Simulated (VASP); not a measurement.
# MgO (Periclase): NMR shieldings, part 2 of 3

What are the shielding tensors of MgO (Periclase)? The cell is of the rock-salt type, one of the forms listed for this formula. The start is a cell from a database of measured crystal structures.

VASP 6.6.1, plane waves and PAW; the level of theory is named at each step.

So far. Step 2 (Ground state): The cell has a gap of 4.69 eV on this mesh and a pressure of +3.4 GPa, which holds the misfit of the given cell and coordinates with this functional, and any error of cutoff, mesh and data sets.

The database entry behind the starting cell differs from later determinations by our own check (about 0.1 % long), so it need not match the best structure at ambient conditions.

## 3. Shielding tensors

This step: chemical shifts by linear response (GIPAW), PBE; plane waves and PAW (Mg, O) (VASP 6.6.1).

LCHIMAG computes the induced currents by linear response. It needs tightly converged orbitals and a cutoff well above the default; LEFG adds the field gradients at no cost.

Contents of INCAR:

```
SYSTEM = MgO
PREC = Accurate
ENCUT = 560
EDIFF = 1E-09
NELM = 100
ISMEAR = 0
SIGMA = 0.01
LREAL = .FALSE.
ALGO = Normal
GGA = PE
NBANDS = 10
LWAVE = .FALSE.
LCHARG = .FALSE.
KPAR = 4
LCHIMAG = .TRUE.
LEFG = .TRUE.
DQ = 0.001
ICHIBARE = 1
LNMR_SYM_RED = .TRUE.
```

Contents of POSCAR:

```
MgO
1.0
    0.0000000000      2.1085000000      2.1085000000
    2.1085000000      0.0000000000      2.1085000000
    2.1085000000      2.1085000000      0.0000000000
Mg O
1 1
Direct
    0.0000000000      0.0000000000      0.0000000000
    0.5000000000      0.5000000000      0.5000000000
```

Contents of KPOINTS:

```
Automatic mesh
0
Gamma
8 8 8
0 0 0
```

Potentials, in the order of the species: Mg and O (PBE family, release 64).

Run with:

```sh
$ mpirun -np 4 vasp_std
```

What it wrote:

```text
[... set-up lines as in an earlier step ...]
 entering main loop
       N       E                     dE             d eps       ncg     rms          rms(c)
DAV:   1     0.128270908491E+02    0.12827E+02   -0.49044E+03   660   0.758E+02
DAV:   2    -0.129678583967E+02   -0.25795E+02   -0.25281E+02   654   0.135E+02
DAV:   3    -0.134661710938E+02   -0.49831E+00   -0.49806E+00   696   0.174E+01
DAV:   4    -0.134673087672E+02   -0.11377E-02   -0.11377E-02   656   0.924E-01
DAV:   5    -0.134673122616E+02   -0.34944E-05   -0.34944E-05   646   0.502E-02    0.721E+00
DAV:   6    -0.119270045913E+02    0.15403E+01   -0.90826E+00   584   0.180E+01    0.225E+00
DAV:   7    -0.119140735277E+02    0.12931E-01   -0.49898E-02   616   0.221E+00    0.134E+00
DAV:   8    -0.119086690232E+02    0.54045E-02   -0.26873E-02   582   0.203E+00    0.210E-01
DAV:   9    -0.119084203070E+02    0.24872E-03   -0.36182E-04   648   0.148E-01    0.126E-01
DAV:  10    -0.119084411977E+02   -0.20891E-04   -0.41123E-04   606   0.167E-01    0.767E-03
DAV:  11    -0.119084426993E+02   -0.15016E-05   -0.16966E-06   646   0.120E-02    0.539E-03
DAV:  12    -0.119084426498E+02    0.49435E-07   -0.68102E-07   634   0.724E-03    0.382E-04
DAV:  13    -0.119084426625E+02   -0.12631E-07   -0.22151E-08   650   0.888E-04    0.121E-04
DAV:  14    -0.119084426348E+02    0.27624E-07   -0.84015E-10   366   0.241E-04    0.912E-06
DAV:  15    -0.119084426360E+02   -0.11225E-08   -0.27635E-11   318   0.478E-05    0.444E-06
DAV:  16    -0.119084426358E+02    0.13716E-09   -0.54745E-12   316   0.174E-05
ion   1
     0.0000000    -0.0000000    -0.0000000    -0.0000000    -0.0000000    -0.0000000
     0.0000337    -0.0000000    -0.0000000    -0.0000000    -0.0000000    -0.0000000
     0.0000464    -0.0000000    -0.0000000    -0.0000000    -0.0000000    -0.0000000
     0.0000638    -0.0000000    -0.0000000    -0.0000000    -0.0000000    -0.0000000
     0.0000879    -0.0000000    -0.0000000    -0.0000000    -0.0000000    -0.0000000

     0.0000000     0.0000000     0.0000000    -0.0000000    -0.0000000    -0.0000000
     0.0000337     0.0000000     0.0000000    -0.0000000    -0.0000000    -0.0000000
     0.0000464     0.0000000     0.0000000    -0.0000000    -0.0000000    -0.0000000
     0.0000638     0.0000000     0.0000000    -0.0000000    -0.0000000    -0.0000000
     0.0000879     0.0000000     0.0000000    -0.0000000    -0.0000000    -0.0000000

ion   2
     0.0000000     0.0000000    -0.0000000     0.0000000    -0.0000000     0.0000000
     0.0000293     0.0000000    -0.0000000     0.0000000    -0.0000000     0.0000000
     0.0000403     0.0000000    -0.0000000     0.0000000    -0.0000000     0.0000000
     0.0000555     0.0000000    -0.0000000     0.0000000    -0.0000000     0.0000000
     0.0000765     0.0000000    -0.0000000     0.0000000    -0.0000000     0.0000000

     0.0000000     0.0000000    -0.0000000     0.0000000    -0.0000000     0.0000000
     0.0000293     0.0000000    -0.0000000     0.0000000    -0.0000000     0.0000000
     0.0000403     0.0000000    -0.0000000     0.0000000    -0.0000000     0.0000000
     0.0000555     0.0000000    -0.0000000     0.0000000    -0.0000000     0.0000000
     0.0000765     0.0000000    -0.0000000     0.0000000    -0.0000000     0.0000000

   1 F= -.11908443E+02 E0= -.11908443E+02  d E =-.185475E-17
DAV:   1    -0.185881551439E+02   -0.18588E+02    0.00000E+00     0   0.000E+00
DAV:   2    -0.185881551439E+02    0.00000E+00    0.00000E+00     0   0.000E+00
BDIR= 1  IDIR= 2  IQ= -1
DAV:   1    -0.371715417815E+02   -0.37172E+02   -0.10354E-02   610   0.558E-01
DAV:   2    -0.371715589104E+02   -0.17129E-04   -0.17129E-04   632   0.106E-01
DAV:   3    -0.371715589389E+02   -0.28446E-07   -0.28442E-07   702   0.451E-03
DAV:   4    -0.371715589390E+02   -0.96705E-10   -0.90049E-10   658   0.212E-04
       N       E                     dE             d eps       ncg     rms
RMM:   1    -0.237382093127E+02   -0.23738E+02   -0.24786E+01  1169   0.281E+01
RMM:   2    -0.241762240052E+02   -0.43801E+00   -0.10342E+00  1278   0.317E+00
RMM:   3    -0.241989051849E+02   -0.22681E-01   -0.13130E-02  1303   0.397E-01
RMM:   4    -0.241993872137E+02   -0.48203E-03   -0.99206E-04  1291   0.722E-02
RMM:   5    -0.241994282111E+02   -0.40997E-04   -0.34219E-05  1310   0.135E-02
RMM:   6    -0.241994296418E+02   -0.14306E-05   -0.29492E-06  1244   0.307E-03
RMM:   7    -0.241994297938E+02   -0.15201E-06   -0.10250E-07  1109   0.625E-04
RMM:   8    -0.241994297982E+02   -0.44510E-08   -0.93053E-09  1022   0.163E-04
RMM:   9    -0.241994297988E+02   -0.55910E-09   -0.31657E-10   964   0.485E-05
BDIR= 1  IDIR= 2  IQ=  0
DAV:   1    -0.371763065789E+02   -0.37176E+02    0.21558E-13   310   0.582E-06
DAV:   2    -0.371763065789E+02   -0.45176E-10   -0.19137E-13   310   0.155E-06
       N       E                     dE             d eps       ncg     rms
RMM:   1    -0.237537194248E+02   -0.23754E+02   -0.24875E+01  1168   0.282E+01
RMM:   2    -0.241942267420E+02   -0.44051E+00   -0.10354E+00  1266   0.317E+00
RMM:   3    -0.242170474724E+02   -0.22821E-01   -0.13244E-02  1288   0.398E-01
RMM:   4    -0.242175342932E+02   -0.48682E-03   -0.10003E-03  1270   0.721E-02
RMM:   5    -0.242175756192E+02   -0.41326E-04   -0.34544E-05  1275   0.133E-02
RMM:   6    -0.242175770621E+02   -0.14429E-05   -0.29650E-06  1183   0.301E-03
RMM:   7    -0.242175772148E+02   -0.15271E-06   -0.10315E-07  1046   0.609E-04
RMM:   8    -0.242175772192E+02   -0.44630E-08   -0.92921E-09   949   0.159E-04
RMM:   9    -0.242175772198E+02   -0.55745E-09   -0.31596E-10   907   0.472E-05
BDIR= 1  IDIR= 2  IQ=  1
DAV:   1    -0.371811314298E+02   -0.37181E+02   -0.10345E-02   614   0.558E-01
DAV:   2    -0.371811485152E+02   -0.17085E-04   -0.17085E-04   632   0.106E-01
DAV:   3    -0.371811485437E+02   -0.28552E-07   -0.28553E-07   710   0.451E-03
DAV:   4    -0.371811485438E+02   -0.98687E-10   -0.83020E-10   666   0.193E-04
       N       E                     dE             d eps       ncg     rms
RMM:   1    -0.237692426142E+02   -0.23769E+02   -0.24964E+01  1168   0.282E+01
RMM:   2    -0.242122430103E+02   -0.44300E+00   -0.10365E+00  1279   0.318E+00
RMM:   3    -0.242351998590E+02   -0.22957E-01   -0.13361E-02  1302   0.399E-01
RMM:   4    -0.242356916482E+02   -0.49179E-03   -0.10099E-03  1292   0.726E-02
RMM:   5    -0.242357333194E+02   -0.41671E-04   -0.34913E-05  1309   0.135E-02
RMM:   6    -0.242357347771E+02   -0.14576E-05   -0.29823E-06  1243   0.308E-03
RMM:   7    -0.242357349306E+02   -0.15350E-06   -0.10402E-07  1111   0.625E-04
RMM:   8    -0.242357349351E+02   -0.44921E-08   -0.93016E-09  1020   0.163E-04
[...]
RMM:   7    -0.288936110331E+02   -0.20735E-06   -0.11090E-07  1117   0.893E-04
RMM:   8    -0.288936110376E+02   -0.44539E-08   -0.10875E-08  1065   0.222E-04
RMM:   9    -0.288936110381E+02   -0.58832E-09   -0.27425E-10   995   0.583E-05
       N       E                     dE             d eps       ncg     rms
RLQ:   1    -0.378922818175E+00   -0.37892E+00   -0.58692E-01   861   0.346E+00
RLQ:   2    -0.399943582133E+00   -0.21021E-01   -0.30243E-02  1140   0.753E-01
RLQ:   3    -0.400565970583E+00   -0.62239E-03   -0.68353E-04  1164   0.810E-02
RLQ:   4    -0.400585121906E+00   -0.19151E-04   -0.24439E-05  1129   0.144E-02
RLQ:   5    -0.400586091030E+00   -0.96912E-06   -0.18615E-06  1055   0.264E-03
RLQ:   6    -0.400586148479E+00   -0.57448E-07   -0.88298E-08   961   0.594E-04
RLQ:   7    -0.400586153149E+00   -0.46703E-08   -0.64271E-09   866   0.134E-04
RLQ:   8    -0.400586153384E+00   -0.23527E-09   -0.37662E-10   755   0.479E-05
BDIR= 3  IDIR= 1  IQ= -1
DAV:   1    -0.371727869661E+02   -0.37173E+02   -0.10198E-02   616   0.561E-01
DAV:   2    -0.371728065874E+02   -0.19621E-04   -0.19621E-04   630   0.108E-01
DAV:   3    -0.371728066113E+02   -0.23947E-07   -0.23972E-07   714   0.431E-03
DAV:   4    -0.371728066114E+02   -0.80647E-10   -0.54585E-10   658   0.170E-04
       N       E                     dE             d eps       ncg     rms
RMM:   1    -0.277251162340E+02   -0.27725E+02   -0.42320E+01  1188   0.304E+01
RMM:   2    -0.285682984932E+02   -0.84318E+00   -0.17515E+00  1299   0.437E+00
RMM:   3    -0.286104465897E+02   -0.42148E-01   -0.22946E-02  1330   0.584E-01
RMM:   4    -0.286112246057E+02   -0.77802E-03   -0.19504E-03  1339   0.115E-01
RMM:   5    -0.286112984090E+02   -0.73803E-04   -0.46383E-05  1349   0.208E-02
RMM:   6    -0.286113002172E+02   -0.18082E-05   -0.47316E-06  1273   0.471E-03
RMM:   7    -0.286113004362E+02   -0.21897E-06   -0.11269E-07  1168   0.905E-04
RMM:   8    -0.286113004407E+02   -0.45492E-08   -0.11382E-08  1120   0.224E-04
RMM:   9    -0.286113004414E+02   -0.61786E-09   -0.27701E-10  1045   0.584E-05
BDIR= 3  IDIR= 1  IQ=  0
DAV:   1    -0.371763065789E+02   -0.37176E+02    0.24213E-13   310   0.582E-06
DAV:   2    -0.371763065789E+02   -0.59188E-11    0.23796E-13   310   0.155E-06
       N       E                     dE             d eps       ncg     rms
RMM:   1    -0.277318252621E+02   -0.27732E+02   -0.42332E+01  1189   0.304E+01
RMM:   2    -0.285747874592E+02   -0.84296E+00   -0.17516E+00  1283   0.437E+00
RMM:   3    -0.286168154676E+02   -0.42028E-01   -0.22930E-02  1305   0.584E-01
RMM:   4    -0.286175929353E+02   -0.77747E-03   -0.19493E-03  1305   0.115E-01
RMM:   5    -0.286176666396E+02   -0.73704E-04   -0.46325E-05  1296   0.208E-02
RMM:   6    -0.286176684441E+02   -0.18045E-05   -0.47288E-06  1231   0.469E-03
RMM:   7    -0.286176686629E+02   -0.21881E-06   -0.11241E-07  1102   0.899E-04
RMM:   8    -0.286176686675E+02   -0.45344E-08   -0.11384E-08  1057   0.222E-04
RMM:   9    -0.286176686681E+02   -0.61854E-09   -0.27515E-10   992   0.580E-05
BDIR= 3  IDIR= 1  IQ=  1
DAV:   1    -0.371799144434E+02   -0.37180E+02   -0.10197E-02   618   0.561E-01
DAV:   2    -0.371799341169E+02   -0.19673E-04   -0.19673E-04   630   0.108E-01
DAV:   3    -0.371799341409E+02   -0.23950E-07   -0.23927E-07   698   0.431E-03
DAV:   4    -0.371799341410E+02   -0.95262E-10   -0.63014E-10   658   0.192E-04
       N       E                     dE             d eps       ncg     rms
RMM:   1    -0.277380394816E+02   -0.27738E+02   -0.42343E+01  1189   0.304E+01
RMM:   2    -0.285807548523E+02   -0.84272E+00   -0.17517E+00  1297   0.437E+00
RMM:   3    -0.286226671539E+02   -0.41912E-01   -0.22920E-02  1328   0.583E-01
RMM:   4    -0.286234444296E+02   -0.77728E-03   -0.19488E-03  1342   0.115E-01
RMM:   5    -0.286235180742E+02   -0.73645E-04   -0.46337E-05  1349   0.208E-02
RMM:   6    -0.286235198786E+02   -0.18043E-05   -0.47321E-06  1273   0.470E-03
RMM:   7    -0.286235200976E+02   -0.21901E-06   -0.11246E-07  1169   0.902E-04
RMM:   8    -0.286235201021E+02   -0.45344E-08   -0.11412E-08  1119   0.222E-04
RMM:   9    -0.286235201027E+02   -0.62066E-09   -0.27443E-10  1045   0.579E-05
BDIR= 3  IDIR= 2  IQ= -1
DAV:   1    -0.371715417816E+02   -0.37172E+02   -0.10354E-02   610   0.558E-01
DAV:   2    -0.371715589104E+02   -0.17129E-04   -0.17129E-04   632   0.106E-01
DAV:   3    -0.371715589389E+02   -0.28427E-07   -0.28442E-07   702   0.451E-03
DAV:   4    -0.371715589390E+02   -0.12069E-09   -0.90077E-10   658   0.212E-04
       N       E                     dE             d eps       ncg     rms
RMM:   1    -0.280776917760E+02   -0.28078E+02   -0.42567E+01  1167   0.308E+01
RMM:   2    -0.288863055250E+02   -0.80861E+00   -0.16032E+00  1278   0.428E+00
RMM:   3    -0.289260224648E+02   -0.39717E-01   -0.21854E-02  1302   0.573E-01
RMM:   4    -0.289267732116E+02   -0.75075E-03   -0.18387E-03  1326   0.112E-01
RMM:   5    -0.289268436784E+02   -0.70467E-04   -0.45613E-05  1326   0.204E-02
RMM:   6    -0.289268454722E+02   -0.17937E-05   -0.46001E-06  1239   0.464E-03
RMM:   7    -0.289268456860E+02   -0.21378E-06   -0.11389E-07  1123   0.905E-04
RMM:   8    -0.289268456905E+02   -0.45854E-08   -0.11242E-08  1065   0.225E-04
RMM:   9    -0.289268456911E+02   -0.61232E-09   -0.28192E-10   999   0.592E-05
BDIR= 3  IDIR= 2  IQ=  0
DAV:   1    -0.371763065789E+02   -0.37176E+02    0.22315E-13   310   0.582E-06
DAV:   2    -0.371763065789E+02    0.36565E-10    0.14234E-13   310   0.155E-06
       N       E                     dE             d eps       ncg     rms
RMM:   1    -0.280508414074E+02   -0.28051E+02   -0.42441E+01  1166   0.308E+01
RMM:   2    -0.288571525630E+02   -0.80631E+00   -0.16007E+00  1264   0.428E+00
RMM:   3    -0.288969209395E+02   -0.39768E-01   -0.21829E-02  1286   0.573E-01
RMM:   4    -0.288976706989E+02   -0.74976E-03   -0.18369E-03  1287   0.112E-01
RMM:   5    -0.288977411669E+02   -0.70468E-04   -0.45566E-05  1286   0.204E-02
RMM:   6    -0.288977429598E+02   -0.17928E-05   -0.45950E-06  1196   0.463E-03
RMM:   7    -0.288977431733E+02   -0.21354E-06   -0.11379E-07  1064   0.905E-04
RMM:   8    -0.288977431779E+02   -0.45841E-08   -0.11216E-08  1012   0.225E-04
RMM:   9    -0.288977431785E+02   -0.61022E-09   -0.28260E-10   945   0.590E-05
BDIR= 3  IDIR= 2  IQ=  1
DAV:   1    -0.371811314298E+02   -0.37181E+02   -0.10345E-02   614   0.558E-01
DAV:   2    -0.371811485151E+02   -0.17085E-04   -0.17085E-04   632   0.106E-01
DAV:   3    -0.371811485437E+02   -0.28558E-07   -0.28553E-07   710   0.451E-03
DAV:   4    -0.371811485438E+02   -0.10955E-09   -0.83017E-10   666   0.193E-04
       N       E                     dE             d eps       ncg     rms
RMM:   1    -0.280237201639E+02   -0.28024E+02   -0.42313E+01  1163   0.308E+01
RMM:   2    -0.288276199161E+02   -0.80390E+00   -0.15976E+00  1280   0.427E+00
RMM:   3    -0.288674283862E+02   -0.39808E-01   -0.21802E-02  1301   0.572E-01
RMM:   4    -0.288681772416E+02   -0.74886E-03   -0.18352E-03  1324   0.112E-01
RMM:   5    -0.288682477123E+02   -0.70471E-04   -0.45543E-05  1329   0.204E-02
RMM:   6    -0.288682495053E+02   -0.17930E-05   -0.45917E-06  1241   0.464E-03
RMM:   7    -0.288682497187E+02   -0.21338E-06   -0.11379E-07  1122   0.905E-04
RMM:   8    -0.288682497232E+02   -0.45872E-08   -0.11195E-08  1066   0.225E-04
RMM:   9    -0.288682497238E+02   -0.60849E-09   -0.28325E-10   997   0.588E-05
       N       E                     dE             d eps       ncg     rms
RLQ:   1    -0.339946257820E+00   -0.33995E+00   -0.50063E-01   750   0.286E+00
RLQ:   2    -0.358596375034E+00   -0.18650E-01   -0.28011E-02  1061   0.605E-01
RLQ:   3    -0.359113138718E+00   -0.51676E-03   -0.57819E-04  1046   0.616E-02
RLQ:   4    -0.359128656729E+00   -0.15518E-04   -0.23590E-05   996   0.109E-02
RLQ:   5    -0.359129592482E+00   -0.93575E-06   -0.16885E-06   918   0.214E-03
RLQ:   6    -0.359129645432E+00   -0.52951E-07   -0.97245E-08   800   0.518E-04
RLQ:   7    -0.359129650537E+00   -0.51041E-08   -0.65504E-09   722   0.130E-04
RLQ:   8    -0.359129650790E+00   -0.25376E-09   -0.47516E-10   641   0.499E-05
```

Run time: 14 s. Hardware: 4 MPI ranks of Intel Xeon 6975P-C (Granite Rapids), shared host; peak memory 0.62 GiB; 53 s of CPU time.

From OUTCAR (step 3):

```text
The static configuration has the point symmetry O_h .

 Found     29 irreducible k-points:

   ENCUT  =  560.0 eV  41.16 Ry    6.42 a.u.   5.75  5.75  5.75*2*pi/ulx,y,z

   NELECT =       8.0000    total number of electrons

  Total        0.3818198      0.3818198      0.3818198     -0.0000000     -0.0000000      0.0000000
  in kB       32.6300849     32.6300849     32.6300849     -0.0000000     -0.0000000      0.0000000
  external PRESSURE =      32.6300849 kB  Pullay stress =       0.0000000 kB

  energy-cutoff  :      560.00
  volume of cell :       18.75
      direct lattice vectors                 reciprocal lattice vectors
     0.000000000  2.108500000  2.108500000    -0.237135404  0.237135404  0.237135404
     2.108500000  0.000000000  2.108500000     0.237135404 -0.237135404  0.237135404
     2.108500000  2.108500000  0.000000000     0.237135404  0.237135404 -0.237135404

 POSITION                                       TOTAL-FORCE (eV/Angst)
 -----------------------------------------------------------------------------------
      0.00000      0.00000      0.00000        -0.000000     -0.000000      0.000000
      2.10850      2.10850      2.10850         0.000000      0.000000     -0.000000
 -----------------------------------------------------------------------------------
    total drift:                               -0.000000     -0.000000      0.000000

 Electric field gradients after diagonalization (V/A^2)
 (convention: |V_zz| > |V_xx| > |V_yy|)
----------------------------------------------------------------------
 ion       V_xx      V_yy      V_zz     asymmetry (V_yy - V_xx)/ V_zz
----------------------------------------------------------------------
   1      -0.000    -0.000     0.000       0.000
   2       0.002     0.002    -0.004       0.000
----------------------------------------------------------------------

  ORBITAL MAGNETIC SUSCEPTIBILITY, excluding core contribution
 -------------------------------------------------------------
  Approximate magnetic susceptibility, pGv (10^-6 cm^3/mole)
     1        -12.071900          0.000000          0.000000
     2          0.000000        -12.071900          0.000000
     3          0.000000         -0.000000        -12.071900
 -------------------------------------------------------------
  Approximate magnetic susceptibility, vGv (10^-6 cm^3/mole)
     1        -11.935045          0.000000         -0.000000
     2          0.000000        -11.935045          0.000000
     3          0.000000          0.000000        -11.935045

  CSA tensor (J. Mason, Solid State Nucl. Magn. Reson. 2, 285 (1993))
  for chemical shielding  (including the isotropic core contribution)

  BDIR labels direction of applied magnetic field (i.e. B0)
  For BDIR==1, B0 along x-axis, etc.
  Induced field listed along cartesian directions for each BDIR
 ------------------------------------------------------------------------------------------
                 EXCLUDING G=0 CONTRIBUTION              INCLUDING G=0 CONTRIBUTION
 ------------------------------------------------------------------------------------------
  ion  BDIR            X           Y           Z                X           Y           Z
          (   iso_shield        span        skew ) (   iso_shield        span        skew )
 ------------------------------------------------------------------------------------------
    1     1     540.7632      0.0000      0.0000         552.6442     -0.0000      0.0000
          2       0.0000    540.7632      0.0000           0.0000    552.6442      0.0000
          3      -0.0000     -0.0000    540.7632          -0.0000     -0.0000    552.6442
          (     540.7632      0.0000      0.0000 ) (     552.6442      0.0000      0.0000 )

    2     1     187.8594      0.0000      0.0000         199.7404     -0.0000     -0.0000
          2       0.0000    187.8594      0.0000           0.0000    199.7404      0.0000
          3      -0.0000      0.0000    187.8594          -0.0000      0.0000    199.7404
          (     187.8594      0.0000      0.0000 ) (     199.7404      0.0000      0.0000 )
 ------------------------------------------------------------------------------------------

[... 6 parts as in an earlier step ...]

[... 1 further part left out ...]
```

This step gave:

```yaml
fermi_energy: 3.215 eV
pressure: 3.263 GPa
gap_on_the_k_mesh: 4.693 eV
least_direct_gap_on_the_k_mesh: 4.693 eV
```

Valence and core; the G = 0 term is that of a spherical sample. NMR shielding, by row:

```tsv
atom	isotropic shielding (ppm)	span (ppm)	skew	isotropic shielding without the G = 0 term (ppm)
Mg1	552.6	0	-	540.8
O2	199.7	0	-	187.9
```

Electric field gradients, by row:

```tsv
atom	Vxx (V/Å²)	Vyy (V/Å²)	Vzz (V/Å²)	asymmetry
Mg1	0	0	0	-
O2	0.002	0.002	-0.004	-
```

(Part 2 of 3 ends here.)

[Lines on the potential files, build, host, timing and source positions are cut from VASP's logs without a mark.]

[Logs are printed without paths, hosts, clocks, repeated set-up lines and the standing remarks that a program may print on its own settings, such as how far it seeks lower states.]

[Hosts, paths, dates, database ids (printed as entryN), source tags and the programs' standing remarks are cut or masked in the printed files.]
